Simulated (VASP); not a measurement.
# CuI (Cmcm) in VASP: a series of runs

Runs on CuI. Level: LDA. Tasks: single point.

Program: VASP 6.6.1. These are calculated values, not measurements. Logs are shortened: lines on timing, memory, paths and dates and some standing lists are left out, and cuts for length are marked.

## 1. The cell of the first run

The structure is orthorhombic, space group Cmcm (No. 63). Conventional cell: a = 6.625 Å, b = 6.902 Å, c = 4.235 Å, α = 90.00°, β = 90.00°, γ = 90.00°. Cu (site symmetry m2m) has 2 Cu at 2.43 Å and 3 I at 2.53 to 2.56 Å within 3.2 Å. Within 3.3 Å of I (site symmetry m2m) lie 3 Cu at 2.53 to 2.56 Å.

## 2. Single point, LDA (strain hydro of -0.005, then relaxed in part)

Contents of INCAR:

```
SYSTEM = CuI
PREC     = Accurate       ! precision mode
ENCUT    = 520            ! plane-wave cutoff, eV
EDIFF    = 1E-6           ! SCF threshold, eV
ISMEAR   = 0              ! smearing method
SIGMA    = 0.01           ! smearing width, eV
LREAL    = .False.        ! projectors in reciprocal space
LASPH    = .True.         ! aspherical terms in the spheres
NELM     = 60             ! most SCF steps
ALGO     = Normal         ! electronic algorithm
ISIF     = 2              ! what is computed and relaxed
LWAVE    = .False.        ! write WAVECAR
LCHARG   = .False.        ! write CHGCAR
NBANDS   = 26             ! bands
```

Contents of KPOINTS:

```
Automatic mesh
0
Gamma
  6 6 6
  0 0 0
```

Contents of POSCAR:

```
CuI
1.0
    3.3127348340     -3.4512398609      0.0000000000
    3.3127348340      3.4512398609      0.0000000000
    0.0000000000      0.0000000000      4.2354321171
Cu I
2 2
Direct
    0.4143503048      0.5856496952      0.7500000000
    0.5856496952      0.4143503048      0.2500000000
    0.7859053283      0.2140946717      0.7500000000
    0.2140946717      0.7859053283      0.2500000000
```

Potentials or basis: VASP PAW LDA potentials, release 64 (Cu, I).

Launch:

```bash
cat potpaw_LDA.64/Cu/POTCAR potpaw_LDA.64/I/POTCAR > POTCAR
mpirun -np 1 vasp_std > vasp.out
```

OUTCAR:

```text
SYSTEM = CuI
   PREC = Accurate
   ENCUT = 520
   EDIFF = 1E-6
   ISMEAR = 0
   LREAL = .False.
   LASPH = .True.
   NELM = 60
   ISIF = 2

 ion  position               nearest neighbor table
   1  0.414  0.586  0.750-   2 2.43   2 2.43   4 2.53   4 2.53   3 2.56
   2  0.586  0.414  0.250-   1 2.43   1 2.43   3 2.53   3 2.53   4 2.56
   3  0.786  0.214  0.750-   2 2.53   2 2.53   1 2.56
   4  0.214  0.786  0.250-   1 2.53   1 2.53   2 2.56

  LATTYP: Found a base centered orthorhombic cell.
 ALAT       =     6.6254696680
 B/A-ratio  =     1.0418098743
 C/A-ratio  =     0.6392651886

  Lattice vectors:

 A1 = (   3.3127348340,  -3.4512398609,   0.0000000000)
 A2 = (   3.3127348340,   3.4512398609,   0.0000000000)
 A3 = (   0.0000000000,   0.0000000000,   4.2354321171)

Analysis of symmetry for initial positions (statically):
=====================================================================
 Subroutine PRICEL returns:
 Original cell was already a primitive cell.

 Routine SETGRP: Setting up the symmetry group for a
 base centered orthorhombic supercell.

 Subroutine GETGRP returns: Found  8 space group operations
 (whereof  4 operations were pure point group operations)
 out of a pool of  8 trial point group operations.

The static configuration has the point symmetry C_2h.
 The point group associated with its full space group is D_2h.

Analysis of symmetry for dynamics (positions and initial velocities):
=====================================================================
 Subroutine PRICEL returns:
 Original cell was already a primitive cell.

 Routine SETGRP: Setting up the symmetry group for a
 base centered orthorhombic supercell.

 Subroutine GETGRP returns: Found  8 space group operations
 (whereof  4 operations were pure point group operations)
 out of a pool of  8 trial point group operations.

The dynamic configuration has the point symmetry C_2h.
 The point group associated with its full space group is D_2h.

 Subroutine INISYM returns: Found  8 space group operations
 (whereof  4 operations are pure point group operations),
 and found     1 'primitive' translations

----------------------------------------------------------------------------------------

                                     Primitive cell

  volume of cell :      96.8478

  direct lattice vectors                    reciprocal lattice vectors
     3.312734834 -3.451239861  0.000000000     0.150932696 -0.144875471  0.000000000
     3.312734834  3.451239861  0.000000000     0.150932696  0.144875471  0.000000000
     0.000000000  0.000000000  4.235432117     0.000000000  0.000000000  0.236103418

  length of vectors
     4.783855000  4.783855000  4.235432117     0.209211809  0.209211809  0.236103418

  position of ions in fractional coordinates (direct lattice)
     0.414350305  0.585649695  0.750000000
     0.585649695  0.414350305  0.250000000
     0.785905328  0.214094672  0.750000000
     0.214094672  0.785905328  0.250000000

  ion indices of the primitive-cell ions
   primitive index   ion index
                 1           1
                 2           2
                 3           3
                 4           4

----------------------------------------------------------------------------------------

 KPOINTS: Automatic mesh

Automatic generation of k-mesh.
 Grid dimensions read from file:
 generate k-points for:    6    6    6

 Generating k-lattice:

  Cartesian coordinates                     Fractional coordinates (reciprocal lattice)
     0.025155449 -0.024145912  0.000000000     0.166666667  0.000000000  0.000000000
     0.025155449  0.024145912  0.000000000     0.000000000  0.166666667  0.000000000
     0.000000000  0.000000000  0.039350570     0.000000000  0.000000000  0.166666667

  Length of vectors
     0.034868635  0.034868635  0.039350570

  Shift w.r.t. Gamma in fractional coordinates (k-lattice)
     0.000000000  0.000000000  0.000000000

 Subroutine IBZKPT returns following result:
 ===========================================

 Found     52 irreducible k-points:

 Following reciprocal coordinates:
            Coordinates               Weight
  0.000000  0.000000  0.000000      1.000000
  0.166667  0.000000  0.000000      4.000000
  0.333333 -0.000000  0.000000      4.000000
  0.500000 -0.000000  0.000000      2.000000
  0.166667  0.166667  0.000000      2.000000
  0.333333  0.166667  0.000000      4.000000
[... 16 lines left out ...]
  0.333333  0.333333  0.166667      4.000000
  0.500000  0.333333  0.166667      8.000000
 [... further k-points ...]
   k-points           NKPTS =     52   k-points in BZ     NKDIM =     52   number of bands    NBANDS=     26
   number of dos      NEDOS =    301   number of ions     NIONS =      4
   total plane-waves  NPLWV =  41472
   dimension x,y,z NGX =    36 NGY =   36 NGZ =   32
   dimension x,y,z NGXF=    72 NGYF=   72 NGZF=   64
   ions per type =               2   2
   NGX,Y,Z   is equivalent  to a cutoff of  12.51, 12.51, 12.56 a.u.
   NGXF,Y,Z  is equivalent  to a cutoff of  25.02, 25.02, 25.12 a.u.
 SYSTEM =  CuI
   PREC   = accura    normal or accurate (medium, high low for compatibility)
   ISTART =      0    job   : 0-new  1-cont  2-samecut
   ICHARG =      2    charge: 1-file 2-atom 10-const
   ISPIN  =      1    spin polarized calculation?
   LNONCOLLINEAR =      F non collinear calculations
   LSORBIT =      F    spin-orbit coupling
   LASPH  =      T    aspherical Exc in radial PAW
   ENCUT  =  520.0 eV  38.22 Ry    6.18 a.u.   8.89  8.89  7.88*2*pi/ulx,y,z
   NELM   =     60;   NELMIN=  2; NELMDL= -5     # of ELM steps
   EDIFF  = 0.1E-05   stopping-criterion for ELM
   LREAL  =      F    real-space projection
   EDIFFG = 0.1E-04   stopping-criterion for IOM
   NSW    =      0    number of steps for IOM
   IBRION =     -1    ionic relax: 0-MD 1-quasi-New 2-CG
   NFREE  =      0    steps in history (QN), initial steepest desc. (CG)
   ISIF   =      2    stress and relaxation
   ISYM   =      2    0-nonsym 1-usesym 2-fastsym
   POTIM  = 0.5000    time-step for ionic-motion
   TEBEG  =    0.0;   TEEND  =   0.0 temperature during run
   PSTRESS=    0.0 pullay stress
   NELECT =      36.0000    total number of electrons
   NUPDOWN=      -1.0000    fix difference up-down
   EMIN   =  10.00;   EMAX   =-10.00  energy-range for DOS
   EFERMI =   0.00;   METHOD = LEGACY
   ISMEAR =     0;   SIGMA  =   0.01  broadening in eV -4-tet -1-fermi 0-gaus
   EFERMI_NEDOS =   21; number of points for ismear=-14 and -15
   IALGO  =     38    algorithm
   IMIX   =      4    mixing-type and parameters
     AMIX     =   0.40;   BMIX     =  1.00
     AMIX_MAG =   1.60;   BMIX_MAG =  1.00
  volume/ion in A,a.u.               =      24.21       163.39
  Fermi-wavevector in a.u.,A,eV,Ry     =   1.177098  2.224392 18.851672  1.385559
  Thomas-Fermi vector in A             =   2.313450
   LORBIT       =      0    0 simple, 1 ext, 2 COOP (PROOUT), +10 PAW based schemes
   GGA     = CA    functional components
   LHFCALC =     F    Hartree Fock is set to
   AEXX    =    0.0000 exact exchange contribution
   IVDW    =     0    specifies the selected vdW correction
   LEPSILON=     F    determine dielectric tensor
   LRPA    =     F    only Hartree local field effects (RPA)
 non-spin polarized calculation
 Gauss-broadening in eV      SIGMA  =   0.01
  energy-cutoff  :      520.00
  volume of cell :       96.85
 maximum number of plane-waves:      2630
   NGX = 17   NGY = 17   NGZ = 15

 number of electron      36.0000043 magnetization

 Free energy of the ion-electron system (eV)
  ---------------------------------------------------
  ext. energy  EPLUGINS =         0.00000000
  ---------------------------------------------------
  free energy    TOTEN  =       -13.63858074 eV

  energy without entropy =      -13.63858074  energy(sigma->0) =      -13.63858074

 E-fermi :   5.9283     XC(G=0): -10.0285

 val. band max:        5.8848195473   @ k =   0.0000   0.0000   0.0000
 cond. band min:       6.7258276702   @ k =   0.0000   0.0000   0.0000
 fundamental gap:      0.8410081229
 Fermi energy:         5.9282753323

 k-point     1 :       0.0000    0.0000    0.0000
  band No.  band energies     occupation
      1      -8.7901      2.00000
      2      -7.4145      2.00000
      3      -0.1804      2.00000
      4       1.1177      2.00000
      5       1.2691      2.00000
      6       1.3142      2.00000
[... 18 lines left out ...]
     25      13.5383      0.00000
     26      14.2089      0.00000

 k-point     2 :       0.1667    0.0000    0.0000
  band No.  band energies     occupation
      1      -8.7026      2.00000
      2      -7.5059      2.00000
      3      -0.1500      2.00000
      4       1.1527      2.00000
      5       1.1822      2.00000
      6       1.1940      2.00000
[... 18 lines left out ...]
     25      13.5745      0.00000
     26      14.2338      0.00000

 k-point     3 :       0.3333   -0.0000    0.0000
  band No.  band energies     occupation
      1      -8.4604      2.00000
      2      -7.7576      2.00000
      3      -0.0193      2.00000
      4       0.7868      2.00000
      5       1.0865      2.00000
      6       1.3653      2.00000
[... 18 lines left out ...]
     25      13.8369      0.00000
     26      13.8655      0.00000

 k-point     4 :       0.5000   -0.0000    0.0000
  band No.  band energies     occupation
      1      -8.1759      2.00000
      2      -8.0478      2.00000
      3       0.2176      2.00000
      4       0.4034      2.00000
      5       1.0525      2.00000
      6       1.5543      2.00000
[... 18 lines left out ...]
     25      13.2653      0.00000
     26      13.3557      0.00000

 k-point     5 :       0.1667    0.1667    0.0000
  band No.  band energies     occupation
      1      -8.6309      2.00000
      2      -7.5603      2.00000
      3      -0.4577      2.00000
      4       1.3065      2.00000
      5       1.3959      2.00000
      6       1.4208      2.00000
[... 18 lines left out ...]
     25      13.3511      0.00000
     26      13.6880      0.00000

 k-point     6 :       0.3333    0.1667    0.0000
  band No.  band energies     occupation
      1      -8.4184      2.00000
      2      -7.7566      2.00000
      3      -0.5740      2.00000
      4       1.1895      2.00000
      5       1.2111      2.00000
      6       1.5775      2.00000
[... 427 lines left out ...]
 k-point    21 :      -0.3333    0.1667    0.1667
  band No.  band energies     occupation
      1      -8.2880      2.00000
      2      -7.7775      2.00000
      3      -0.0951      2.00000
      4       0.2106      2.00000
      5       0.9950      2.00000
      6       1.5280      2.00000
[... 18 lines left out ...]
     25      13.7315      0.00000
     26      14.1300      0.00000

 k-point    22 :      -0.1667    0.1667    0.1667
  band No.  band energies     occupation
      1      -8.4996      2.00000
      2      -7.5970      2.00000
      3      -0.0028      2.00000
      4       0.4928      2.00000
      5       1.0159      2.00000
      6       1.3899      2.00000
[... 18 lines left out ...]
     25      13.2828      0.00000
     26      13.6473      0.00000

 k-point    23 :       0.3333    0.3333    0.1667
  band No.  band energies     occupation
      1      -8.1892      2.00000
      2      -7.7938      2.00000
      3      -0.7436      2.00000
      4       0.6816      2.00000
      5       1.2022      2.00000
      6       1.2720      2.00000
[... 18 lines left out ...]
     25      13.4111      0.00000
     26      13.9543      0.00000

 k-point    24 :       0.5000    0.3333    0.1667
  band No.  band energies     occupation
      1      -8.0327      2.00000
      2      -7.9215      2.00000
      3      -0.7710      2.00000
      4       0.5145      2.00000
      5       0.8539      2.00000
      6       1.4184      2.00000
[... 18 lines left out ...]
     25      13.7148      0.00000
     26      14.0242      0.00000

 [... further k-points ...]
[... 5 lines left out ...]
  --------------------------------------------------------------------------------------
  -------------------------------------------------------------------------------------
  Total        0.0430358      0.3095564      0.6756955      0.0000000      0.0000000      0.0000000
  in kB        0.7119521      5.1210707     11.1782053      0.0000000      0.0000000      0.0000000
  external PRESSURE =       5.6704094 kB  Pullay stress =       0.0000000 kB

 VOLUME and BASIS-vectors are now :
 -----------------------------------------------------------------------------
  energy-cutoff  :      520.00
  volume of cell :       96.85
      direct lattice vectors                 reciprocal lattice vectors
     3.312734834 -3.451239861  0.000000000     0.150932696 -0.144875471  0.000000000
     3.312734834  3.451239861  0.000000000     0.150932696  0.144875471  0.000000000
     0.000000000  0.000000000  4.235432117     0.000000000  0.000000000  0.236103418

 POSITION                                       TOTAL-FORCE (eV/Angst)
 -----------------------------------------------------------------------------------
      3.31273      0.59120      3.17657         0.000000      0.019377     -0.000000
      3.31273     -0.59120      1.05886         0.000000     -0.019377      0.000000
      3.31273     -1.97346      3.17657         0.000000     -0.012623      0.000000
      3.31273      1.97346      1.05886         0.000000      0.012623      0.000000
 -----------------------------------------------------------------------------------
    total drift:                                0.000000      0.000000     -0.000000

  FREE ENERGIE OF THE ION-ELECTRON SYSTEM (eV)
  ---------------------------------------------------
  free  energy   TOTEN  =       -13.6385807402 eV

  energy  without entropy=      -13.6385807402  energy(sigma->0) =      -13.63858074
```

Wall time 62 s (1 thread of Intel Xeon 6975P-C (Granite Rapids), shared host); peak memory 0.23 GiB.

What came out:

```
Free energy            : -13.6386 eV
Pressure               : 0.6 GPa
Largest force          : 0.019 eV/Å
Band gap on the k mesh : 0.84 eV, direct
```

Forces in eV/Å, atoms in the order of the input:
```
Cu   0.000  0.019  0.000
Cu   0.000 -0.019  0.000
I    0.000 -0.013  0.000
I    0.000  0.013  0.000
```

Stress tensor (GPa, compression positive):
```
0.07 0.00 0.00
0.00 0.51 0.00
0.00 0.00 1.12
```

Levels at points of the mesh, in eV from the valence-band top:
| k point | band 16 | band 17 | band 18 | band 19 | band 20 | band 21 |
| --- | --- | --- | --- | --- | --- | --- |
| (0.00, 0.00, 0.00) | -1.75 | -1.24 | 0.00 | 0.84 | 1.18 | 1.96 |
| (0.50, 0.00, 0.00) | -1.70 | -1.51 | -0.83 | 2.33 | 3.02 | 3.43 |
| (0.50, 0.50, 0.00) | -1.21 | -0.98 | -0.43 | 1.17 | 2.68 | 3.45 |
| (0.00, 0.00, 0.50) | -2.26 | -1.98 | -1.98 | 3.62 | 3.62 | 3.84 |
| (0.50, 0.00, 0.50) | -2.29 | -1.35 | -1.35 | 1.80 | 1.80 | 3.19 |
| (0.50, 0.50, 0.50) | -2.24 | -2.01 | -2.01 | 4.33 | 4.33 | 5.35 |

Caveat: the cell differs from its parent crystal (strain hydro of -0.005, then relaxed in part); spin-orbit coupling is left out, which moves the levels of the heavy elements. A k mesh can miss the band edges.

(Part 1 of 2 ends here.)
